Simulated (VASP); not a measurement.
# MgTl, energy along a vibration (SMASS = -2): which settings are enough?

MgTl, Pm-3m (no. 221), atoms displaced along the mode, 2 atoms in the cell. LDA, energy along a line of displacements; PAW potentials Tl_d, Mg (LDA set). VASP 6.6.1.

Wanted: harmonic frequency within 1 %.

Space group without the displacement: Pm-3m (no. 221); Mode: optical mode at Gamma along [111]; Step along the mode (Å): 0.02.

POSCAR:
```
MgTl
1.0
    3.6280000000      0.0000000000      0.0000000000
    0.0000000000      3.6280000000      0.0000000000
    0.0000000000      0.0000000000      3.6280000000
Tl Mg
1 1
Direct
    0.4986469307      0.4986469307      0.4986469307
    0.0113779179      0.0113779179      0.0113779179

    0.0012272338   0.0012272338   0.0012272338
   -0.0103197716  -0.0103197716  -0.0103197716
```

The series start from k mesh: 5 × 5 × 5; Cutoff (eV): 310; Precision and projection: Accurate, reciprocal space; Smearing width (eV): 0.15. Each series keeps the choices made before it, and each single choice may use up half of a tolerance.

## k mesh

| k mesh | Harmonic frequency (THz) | Time (s) |
|---|---|---|
| 2 × 2 × 2 | 3.613 | 5.3 |
| 3 × 3 × 3 | 4.56 | 6.5 |
| 4 × 4 × 4 | 4.281 | 15 |
| 5 × 5 × 5 | 4.071 | 22 |
| 7 × 7 × 7 | 4.051 | 48 |
| 8 × 8 × 8 | 4.184 | 51 |
| 11 × 11 × 11 (reference) | 4.12 | 166 |

Chosen: 11 × 11 × 11; the next looser run is off by more than half of the tolerance, so convergence isn't shown beyond this value.

## Cutoff (eV)

| Cutoff (eV) | Harmonic frequency (THz) | Time (s) |
|---|---|---|
| 170 | 4.192 | 51 |
| 200 | 4.123 | 92 |
| 240 | 4.094 | 85 |
| 280 | 4.112 | 120 |
| 310 | 4.12 | 166 |
| 360 (reference) | 4.123 | 142 |

Chosen: 280, the loosest value from which every tighter one stays within half of the tolerance.

## Precision and projection

| Precision and projection | Harmonic frequency (THz) | Time (s) |
|---|---|---|
| Accurate, reciprocal space | 4.112 | 120 |
| Normal, reciprocal space | 4.11 | 54 |
| Normal, Auto | 4.228 | 94 |

Chosen: Normal, reciprocal space, the fastest of those that stay within half of the tolerance.

## Smearing width (eV)

| Smearing width (eV) | Harmonic frequency (THz) | Time (s) |
|---|---|---|
| 0.4 | 4.128 | 82 |
| 0.3 | 4.121 | 74 |
| 0.2 | 4.117 | 78 |
| 0.15 | 4.11 | 54 |
| 0.1 (reference) | 4.1 | 61 |

Chosen: 0.2.

These runs use the 11 × 11 × 11 mesh.

## All choices together

| Input | Harmonic frequency (THz) | Time (s) |
|---|---|---|
| defaults on a coarse mesh (naive) | 4.537 | 1.7 |
| chosen settings | 4.117 | 78 |
| reference settings throughout | 4.113 | 141 |

The chosen settings stay within the tolerance of the reference run, but the reference itself isn't shown to be converged in: k mesh.

## The input

INCAR:
```
SYSTEM = MgTl
GGA      = CA             ! functional
PREC     = Normal         ! precision mode
ENCUT    = 280            ! plane-wave cutoff, eV
EDIFF    = 1E-7           ! SCF threshold, eV
ALGO     = Normal         ! electronic algorithm
LREAL    = .FALSE.        ! projectors in reciprocal space
LASPH    = .TRUE.         ! aspherical terms in the spheres
ISMEAR   = 1              ! smearing method
SIGMA    = 0.2            ! smearing width, eV
ISYM     = 0            
LWAVE    = .FALSE.        ! write WAVECAR
LCHARG   = .FALSE.        ! write CHGCAR
IBRION   = 0              ! ionic algorithm
SMASS    = -2           
POTIM    = 1              ! step
NSW      = 9              ! ionic steps
NELMIN   = 4            
IWAVPR   = 11           
KPAR     = 2             
```

KPOINTS:
```
Automatic mesh
0
Gamma
  11 11 11
  0 0 0
```

Commands:
```
cat potpaw_LDA.64/Tl_d/POTCAR potpaw_LDA.64/Mg/POTCAR > POTCAR
mpirun -np 2 vasp_std > vasp.out
```

The chosen input took VASP 6.6.1 78 s on 2 cores (Intel Xeon Platinum 8488C (Sapphire Rapids)), a shared host.
